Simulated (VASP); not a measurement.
# G0W0 gap of ZnSe (Stilleite) against strain, part 2 of 4

How does the quasiparticle gap of ZnSe (Stilleite) follow strain, and does the starting functional get the slope right? The cell is of the zinc-blende type, one of the forms listed for this formula. The start is a cell from a database of measured crystal structures.

VASP 6.6.1, plane waves and PAW; the level of theory is named at each step.

So far, gap on the k-mesh (eV): step 3 (empty bands) 1.28.

**4. G0W0**

This step: G0W0 on PBE; plane waves and PAW (Se_GW, Zn_GW) (VASP 6.6.1).

One pass of GW corrects the levels to first order, with G and W from the starting orbitals.

The input, INCAR:

```
SYSTEM = ZnSe
PREC = Accurate
ENCUT = 350
ISMEAR = 0
SIGMA = 0.01
LREAL = .FALSE.
GGA = PE
NBANDS = 192
ALGO = EVGW0
NELMGW = 1
ENCUTGW = 150
NOMEGA = 48
PRECFOCK = Fast
NBANDSGW = 24
LWAVE = .FALSE.
LCHARG = .FALSE.
```

The input, POSCAR:

```
ZnSe
1.0
    0.0000000000      2.8338000000      2.8338000000
    2.8338000000      0.0000000000      2.8338000000
    2.8338000000      2.8338000000      0.0000000000
Se Zn
1 1
Direct
    0.7500000000      0.7500000000      0.7500000000
    0.0000000000      0.0000000000      0.0000000000
```

The input, KPOINTS:

```
Automatic mesh
0
Gamma
6 6 6
0 0 0
```

The projector-augmented-wave data sets are Se_GW and Zn_GW (PBE family, release 64).

Started as:

```bash
mpirun -np 8 vasp_std
```

The program printed:

```text
[banner, memory and clock lines left out]
running    8 mpi-ranks, on    1 nodes
 distrk:  each k-point on    8 cores,    1 groups
 distr:  one band on    1 cores,    8 groups

 POSCAR found type information on POSCAR SeZn
 POSCAR found :  2 types and       2 ions
 [... a notice as in an earlier step ...]

|                                                                             |
|           W    W    AA    RRRRR   N    N  II  N    N   GGGG   !!!           |
|           W    W   A  A   R    R  NN   N  II  NN   N  G    G  !!!           |
|           W    W  A    A  R    R  N N  N  II  N N  N  G       !!!           |
|           W WW W  AAAAAA  RRRRR   N  N N  II  N  N N  G  GGG   !            |
|           WW  WW  A    A  R   R   N   NN  II  N   NN  G    G                |
|           W    W  A    A  R    R  N    N  II  N    N   GGGG   !!!           |
|                                                                             |
|     The default for ENCUTGWSOFT is different in this version of VASP.       |
|     please manually set ENCUTGWSOFT =150 in the INCAR file.                 |
|                                                                             |

 LDA part: xc-table for (Slater+PW92), standard interpolation
 found WAVECAR, reading the header
 POSCAR, INCAR and KPOINTS ok, starting setup
 FFT: planning ... GRIDC
 FFT: planning ... GRID_SOFT
 FFT: planning ... GRID
 reading WAVECAR
 the WAVECAR file was read successfully
 initial charge from wavefunction
 available memory per node:     94.75 GB, setting MAXMEM to     97019

 The Fermi energy was updated, please check that it is located mid-gap
 values below the HOMO (VB) or above the LUMO (CB) will cause erroneous energies
 E-fermi :   3.2869

 calculate exact exchange contribution
 the WAVEDER file was read successfully
energies w=
    0.000    0.000    0.533    0.000    1.063    0.000    1.589    0.000
    2.109    0.000    2.621    0.000    3.126    0.000    3.620    0.000
    4.106    0.000    4.583    0.000    5.051    0.000    5.512    0.000
    5.966    0.000    6.414    0.000    6.859    0.000    7.302    0.000
    7.743    0.000    8.186    0.000    8.632    0.000    9.083    0.000
    9.541    0.000   10.010    0.000   10.491    0.000   10.988    0.000
   11.505    0.000   12.045    0.000   12.614    0.000   13.216    0.000
   13.859    0.000   14.549    0.000   15.298    0.000   16.115    0.000
   17.016    0.000   18.020    0.000   19.149    0.000   20.434    0.000
   21.915    0.000   23.648    0.000   25.708    0.000   28.204    0.000
   31.296    0.000   35.230    0.000   40.406    0.000   47.518    0.000
   57.887    0.000   74.369    0.000  104.516    0.000  176.935    0.000
 responsefunction array rank=     200
 LDA part: xc-table for (Slater+PW92), standard interpolation

 min. memory requirement per mpi rank    244.4 MB, per node   1955.5 MB

 allocating   6 responsefunctions rank=   200
 shmem allocating  48 responsefunctions rank=   200
 response function shared by NCSHMEM nodes    1
 Doing            6  frequencies on each core in blocks of           48
NQ=   1    0.0000    0.0000    0.0000,
|.........|.........|.........|.........|.........|.........|.........|.........
 performed        858000 updates of chi_q(r,r)
 total number of BLAS operations        225.12 Gflops
NQ=   2    0.1667    0.0000    0.0000,
|.........|.........|.........|.........|.........|.........|.........|.........
 performed       2343000 updates of chi_q(r,r)
 total number of BLAS operations        576.73 Gflops
NQ=   3    0.3333    0.0000    0.0000,
|.........|.........|.........|.........|.........|.........|.........|.........
 performed       3828000 updates of chi_q(r,r)
 total number of BLAS operations        987.91 Gflops
NQ=   4    0.5000    0.0000    0.0000,
|.........|.........|.........|.........|.........|.........|.........|.........
 performed       5092000 updates of chi_q(r,r)
 total number of BLAS operations       1315.66 Gflops
NQ=   5    0.1667    0.1667    0.0000,
|.........|.........|.........|.........|.........|.........|.........|.........
 performed       6577000 updates of chi_q(r,r)
 total number of BLAS operations       1705.03 Gflops
NQ=   6    0.3333    0.1667    0.0000,
|.........|.........|.........|.........|.........|.........|.........|.........
 performed       8855000 updates of chi_q(r,r)
 total number of BLAS operations       2362.98 Gflops
NQ=   7    0.5000    0.1667    0.0000,
|.........|.........|.........|.........|.........|.........|.........|.........
 performed      11133000 updates of chi_q(r,r)
 total number of BLAS operations       3020.94 Gflops
NQ=   8   -0.3333    0.1667    0.0000,
|.........|.........|.........|.........|.........|.........|.........|.........
 performed      13411000 updates of chi_q(r,r)
 total number of BLAS operations       3678.89 Gflops
NQ=   9   -0.1667    0.1667    0.0000,
|.........|.........|.........|.........|.........|.........|.........|.........
 performed      15394000 updates of chi_q(r,r)
 total number of BLAS operations       4216.06 Gflops
NQ=  10    0.3333    0.3333    0.0000,
|.........|.........|.........|.........|.........|.........|.........|.........
 performed      16879000 updates of chi_q(r,r)
 total number of BLAS operations       4663.37 Gflops
NQ=  11    0.5000    0.3333    0.0000,
|.........|.........|.........|.........|.........|.........|.........|.........
 performed      19157000 updates of chi_q(r,r)
 total number of BLAS operations       5335.25 Gflops
NQ=  12   -0.3333    0.3333    0.0000,
|.........|.........|.........|.........|.........|.........|.........|.........
 performed      21140000 updates of chi_q(r,r)
 total number of BLAS operations       5884.17 Gflops
NQ=  13    0.5000    0.5000    0.0000,
|.........|.........|.........|.........|.........|.........|.........|.........
 performed      22275000 updates of chi_q(r,r)
 total number of BLAS operations       6212.08 Gflops
NQ=  14    0.5000    0.3333    0.1667,
|.........|.........|.........|.........|.........|.........|.........|.........
 performed      24829000 updates of chi_q(r,r)
 total number of BLAS operations       6942.13 Gflops
NQ=  15   -0.3333    0.3333    0.1667,
|.........|.........|.........|.........|.........|.........|.........|.........
 performed      27236000 updates of chi_q(r,r)
 total number of BLAS operations       7666.93 Gflops
NQ=  16   -0.3333    0.5000    0.1667,
|.........|.........|.........|.........|.........|.........|.........|.........
 performed      29228000 updates of chi_q(r,r)
 total number of BLAS operations       8279.29 Gflops
 resolving degeneracies of screened two electron integrals

 calculate QP shifts <psi_nk| G(iteration)W_0 |psi_nk>: iteration 1
 entering main loop
```

It took 4.3 min on 8 MPI ranks of AMD EPYC 7R43, shared host; peak memory 2.1 GiB; 34 min of CPU time.

Parts of OUTCAR (step 4):

```text
The static configuration has the point symmetry T_d .

 Found     16 irreducible k-points:

   k-points           NKPTS =     16   k-points in BZ     NKDIM =    216   number of bands    NBANDS=    192

   NELECT =      18.0000    total number of electrons

 E-fermi :   3.2869

 QP shifts <psi_nk| G(iteration)W_0 |psi_nk>: iteration 1
 for sc-GW calculations column KS-energies equals QP-energies in previous step
 and V_xc(KS)=  KS-energies - (<T + V_ion + V_H > + <T+V_H+V_ion>^1  + <V_x>^1)
 k-point   1 :       0.0000    0.0000    0.0000
  band No.  KS-energies  QP-energies   sigma(KS)   V_xc(KS)     V^pw_x(r,r')   Z            occupation Imag(sigma)
    ...
      6      -3.5234      -5.1569     -22.9138     -20.5044     -31.9437       0.6780       2.0000       0.1749
      7       2.6485       1.8412     -14.6288     -13.5685     -16.4610       0.7614       2.0000       0.0597
      8       2.6485       1.8412     -14.6288     -13.5685     -16.4610       0.7614       2.0000       0.0597
      9       2.6485       1.8412     -14.6288     -13.5685     -16.4610       0.7614       2.0000       0.0597
     10       3.9253       4.2949      -9.8836     -10.3520      -6.3443       0.7891       0.0000      -0.0719
     11       8.4461       8.6931      -9.4389      -9.7583      -5.0898       0.7736       0.0000      -0.0919
     12       8.4461       8.6931      -9.4389      -9.7583      -5.0898       0.7736       0.0000      -0.0919
     13       8.4461       8.6931      -9.4389      -9.7583      -5.0898       0.7736       0.0000      -0.0919
    ...

 k-point   2 :       0.1667    0.0000    0.0000
  band No.  KS-energies  QP-energies   sigma(KS)   V_xc(KS)     V^pw_x(r,r')   Z            occupation Imag(sigma)
    ...
      6      -3.5251      -5.1556     -22.9044     -20.4971     -31.9344       0.6773       2.0000       0.1753
      7       0.7414      -0.0642     -13.7495     -12.6711     -15.9408       0.7470       2.0000       0.0707
      8       2.3958       1.5711     -14.4181     -13.3332     -16.2786       0.7602       2.0000       0.0607
      9       2.3958       1.5711     -14.4181     -13.3332     -16.2786       0.7602       2.0000       0.0607
     10       5.1895       5.5233     -10.2975     -10.7256      -6.6555       0.7796       0.0000      -0.0684
     11       8.5157       8.7414      -9.6164      -9.9093      -5.3012       0.7705       0.0000      -0.0950
     12       8.8478       9.1073      -9.5626      -9.9001      -5.1168       0.7686       0.0000      -0.0982
     13       8.8478       9.1073      -9.5626      -9.9001      -5.1168       0.7686       0.0000      -0.0982
    ...

 k-point   3 :       0.3333    0.0000    0.0000
  band No.  KS-energies  QP-energies   sigma(KS)   V_xc(KS)     V^pw_x(r,r')   Z            occupation Imag(sigma)
    ...
      6      -3.5166      -5.1445     -22.9233     -20.5204     -31.9672       0.6775       2.0000       0.1765
      7      -1.4092      -2.3483     -13.7913     -12.4781     -17.2029       0.7151       2.0000       0.1292
      8       1.9681       1.1142     -14.1109     -12.9841     -16.0377       0.7579       2.0000       0.0634
      9       1.9681       1.1142     -14.1109     -12.9841     -16.0377       0.7579       2.0000       0.0634
     10       5.3204       5.6726      -9.7651     -10.2149      -5.9562       0.7830       0.0000      -0.0742
     11       9.1198       9.3526      -9.4667      -9.7706      -5.0303       0.7660       0.0000      -0.1039
     12       9.1198       9.3526      -9.4667      -9.7706      -5.0303       0.7660       0.0000      -0.1039
     13      10.2109      10.4111      -9.7414     -10.0097      -4.8911       0.7463       0.0000      -0.1486
    ...

[... 7 parts as in an earlier step ...]

[... 5 further parts left out ...]
```

This step gave:

| Quantity | Value |
| --- | --- |
| quasiparticle gap on the mesh | 2.454 eV |
| smallest direct quasiparticle gap on the mesh | 2.454 eV |
| gap of the starting orbitals on the mesh | 1.277 eV |

GW takes the gap from 1.277 to 2.454 eV. Spin-orbit coupling is left out. The value holds for 192 bands, ENCUTGW = 150 eV and this mesh, and isn't shown to be converged in them.

**5. Ground state of a strained cell, scale 0.94**

This step: PBE; plane waves and PAW (Se_GW, Zn_GW) (VASP 6.6.1).

The volume is scaled by 0.94, at the same cutoff, mesh and band count, and the chain is run again.

The input, INCAR:

```
SYSTEM = ZnSe
PREC = Accurate
ENCUT = 350
EDIFF = 1E-08
NELM = 100
ISMEAR = 0
SIGMA = 0.01
LREAL = .FALSE.
ALGO = Normal
GGA = PE
NBANDS = 15
LORBIT = 11
LWAVE = .TRUE.
LCHARG = .FALSE.
KPAR = 8
```

The input, POSCAR:

```
ZnSe
1.0
    0.0000000000      2.7759511149      2.7759511149
    2.7759511149      0.0000000000      2.7759511149
    2.7759511149      2.7759511149      0.0000000000
Se Zn
1 1
Direct
    0.7500000000      0.7500000000      0.7500000000
    0.0000000000      0.0000000000      0.0000000000
```

KPOINTS is that of step 4.

Started as:

```bash
mpirun -np 8 vasp_std
```

The program printed:

```text
[banner, memory and clock lines left out]
running    8 mpi-ranks, on    1 nodes
 distrk:  each k-point on    1 cores,    8 groups
 distr:  one band on    1 cores,    1 groups

 POSCAR found type information on POSCAR SeZn
 POSCAR found :  2 types and       2 ions
 [... a notice as in an earlier step ...]

 LDA part: xc-table for (Slater+PW92), standard interpolation
 POSCAR, INCAR and KPOINTS ok, starting setup
 FFT: planning ... GRIDC
 FFT: planning ... GRID_SOFT
 FFT: planning ... GRID
 WAVECAR not read
 entering main loop
       N       E                     dE             d eps       ncg     rms          rms(c)
DAV:   1     0.105153750229E+03    0.10515E+03   -0.70883E+03   494   0.161E+03
DAV:   2     0.744700187722E-01   -0.10508E+03   -0.97720E+02   565   0.277E+02
DAV:   3    -0.611833174848E+01   -0.61928E+01   -0.61499E+01   679   0.675E+01
DAV:   4    -0.623653936803E+01   -0.11821E+00   -0.11818E+00   617   0.727E+00
DAV:   5    -0.623913382636E+01   -0.25945E-02   -0.25944E-02   702   0.129E+00    0.261E+00
DAV:   6    -0.596993083571E+01    0.26920E+00   -0.70851E-01   740   0.527E+01    0.125E+00
DAV:   7    -0.594230555545E+01    0.27625E-01   -0.20341E-01   682   0.117E+01    0.606E-01
DAV:   8    -0.593986077386E+01    0.24448E-02   -0.96923E-03   776   0.392E+00    0.275E-01
DAV:   9    -0.594012029387E+01   -0.25952E-03   -0.24733E-03   755   0.649E-01    0.277E-02
DAV:  10    -0.594017901134E+01   -0.58717E-04   -0.11451E-04   768   0.279E-01    0.121E-02
DAV:  11    -0.594019707330E+01   -0.18062E-04   -0.31170E-05   536   0.724E-02    0.198E-03
DAV:  12    -0.594019777996E+01   -0.70666E-06   -0.10535E-06   644   0.899E-03    0.901E-04
DAV:  13    -0.594019807701E+01   -0.29704E-06   -0.14175E-07   564   0.351E-03    0.243E-04
DAV:  14    -0.594019806863E+01    0.83792E-08   -0.69557E-09   478   0.124E-03
   1 F= -.59401981E+01 E0= -.59401981E+01  d E =-.411230E-12
 writing wavefunctions
```

Wall time 2.8 s (8 MPI ranks); peak memory 0.9 GiB.

OUTCAR, selected parts (step 5):

```text
   ENCUT  =  350.0 eV  25.72 Ry    5.07 a.u.   5.99  5.99  5.99*2*pi/ulx,y,z

   NELECT =      18.0000    total number of electrons

 E-fermi :   3.3099

 k-point     1 :       0.0000    0.0000    0.0000
  band No.  band energies     occupation
    ...
      5      -3.0895      2.00000
      6      -3.0895      2.00000
      7       3.2663      2.00000
      8       3.2663      2.00000
      9       3.2663      2.00000
     10       4.7962      0.00000
     11       9.0356      0.00000
     12       9.0356      0.00000
     13       9.0357      0.00000
     14      13.4266      0.00000
    ...

  Total        1.8271660      1.8271660      1.8271660      0.0000000      0.0000000      0.0000000
  in kB       68.4263159     68.4263159     68.4263159      0.0000000      0.0000000      0.0000000
  external PRESSURE =      68.4263159 kB  Pullay stress =       0.0000000 kB

 POSITION                                       TOTAL-FORCE (eV/Angst)
 -----------------------------------------------------------------------------------
      4.16393      4.16393      4.16393         0.000000      0.000000      0.000000
      0.00000      0.00000      0.00000        -0.000000     -0.000000     -0.000000
 -----------------------------------------------------------------------------------
    total drift:                                0.000000      0.000000      0.000001

  FREE ENERGIE OF THE ION-ELECTRON SYSTEM (eV)
  ---------------------------------------------------
  free  energy   TOTEN  =        -5.9401980686 eV

  energy  without entropy=       -5.9401980686  energy(sigma->0) =       -5.94019807

[... 4 parts as in an earlier step ...]

[... 12 further parts left out ...]
```

Numbers from this step:

- free energy (TOTEN): -5.940 eV
- Fermi energy: 3.310 eV
- pressure: 6.843 GPa
- gap on the k-mesh: 1.530 eV
- least direct gap on the k-mesh: 1.530 eV

The run ends at a pressure of 6.84 GPa.

**6. Empty bands, scale 0.94**

The empty bands are made again, for the run that follows.

The input, INCAR:

```
SYSTEM = ZnSe
PREC = Accurate
ENCUT = 350
ISMEAR = 0
SIGMA = 0.01
LREAL = .FALSE.
GGA = PE
NBANDS = 192
ALGO = Exact
NELM = 1
LWAVE = .TRUE.
LCHARG = .FALSE.
LOPTICS = .TRUE.
NEDOS = 1000
CSHIFT = 0.1
```

POSCAR is that of step 5.

KPOINTS is that of step 5.

Started as:

```bash
mpirun -np 8 vasp_std
```

The program printed:

```text
[... set-up lines as in an earlier step ...]
 entering main loop
       N       E                     dE             d eps       ncg     rms          rms(c)
DIA:   1    -0.594019807357E+01   -0.59402E+01    0.00000E+00     0   0.000E+00
   1 F= -.59401981E+01 E0= -.59401981E+01  d E =-.647556E-40
 writing wavefunctions
 optical routines
 imaginary and real dielectric function
 recalculating local potential from charge density
 direction            1
 direction            2
 direction            3
```

Run time: 5.2 s. Hardware: 8 MPI ranks; peak memory 0.8 GiB; 36 s of CPU time.

From OUTCAR (step 6):

```text
  Total        1.8257372      1.8257372      1.8257372      0.0000000     -0.0000000      0.0000000
  in kB       68.3728067     68.3728067     68.3728067      0.0000000     -0.0000000      0.0000000
  external PRESSURE =      68.3728067 kB  Pullay stress =       0.0000000 kB

  FREE ENERGIE OF THE ION-ELECTRON SYSTEM (eV)
  ---------------------------------------------------
  free  energy   TOTEN  =        -5.9401980736 eV

  energy  without entropy=       -5.9401980736  energy(sigma->0) =       -5.94019807

[... 3 parts as in an earlier step ...]

[... 1 further part left out ...]
[key lines of the parts left out:]
E-fermi :   3.3574
```

[end of part 2 of 4]

[Lines on the potential files, build, host, timing and source positions are cut from VASP's logs without a mark.]

[Logs are printed without paths, hosts, clocks, repeated set-up lines and the standing remarks that a program may print on its own settings, such as how far it seeks lower states.]

[Hosts, paths, dates, database ids (printed as entryN), source tags and the programs' standing remarks are cut or masked in the printed files.]

[Pressures printed for these runs are not shown converged in the cutoff: they can be off by several GPa and have the wrong sign.]

[In band tables of VASP the shares of atoms and orbitals are scaled to a sum of 1 inside the atoms' spheres.]
